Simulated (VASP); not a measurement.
A run of VASP 6.6.1:

The input INCAR:

```
SYSTEM = Al4B3P
ALGO = Normal ; EDIFF = 1E-7
ENCUT = 520 ; GGA = PE
ISIF = 2 ; ISMEAR = 0
LASPH = .True. ; LCHARG = .True.
LELF = .True. ; LREAL = .False.
LVHAR = .True. ; LWAVE = .False.
NBANDS = 23 ; NELM = 80
PREC = Accurate ; SIGMA = 0.2
```

The input KPOINTS:

```
k-points
0
Gamma
  6 6 2
  0 0 0
```

File POSCAR:

```
Al4B3P
1.0
    3.6043998339      0.1003692742     -0.1506003111
   -1.7153682771      2.9726577987      0.0008204505
   -0.4207785165     -0.2370176306      9.4533793122
Al B P
4 3 1
Direct
    0.9262858965      0.4637319287      0.3362589051
    0.6839271458      0.3414667358      0.8799590736
    0.0696160356      0.5349398553      0.6517310567
    0.4608285005      0.7304185649      0.1279273174
    0.0733878817      0.0362627717      0.0009523383
    1.0291483575      0.0141325443      0.8183705392
    0.1247856683      1.0624369923      0.1874215167
    0.6320205140     -0.1833893929      0.4973792530
```

Potentials or basis: VASP PAW PBE potentials, release 64 (Al, B, P).

Launch:

```bash
$ cat potpaw_PBE.64/Al/POTCAR potpaw_PBE.64/B/POTCAR potpaw_PBE.64/P/POTCAR > POTCAR
$ mpirun -np 1 vasp_std > vasp.out
```

Hardware: 1 thread of Intel Xeon 8259CL, with other jobs on the host.

Estimate the wall time of this run.

Wall time 2.9 min on 1 thread of Intel Xeon 8259CL, with other jobs on the host, peak memory 0.26 GiB. Counts: scf iterations 14, k points 40.
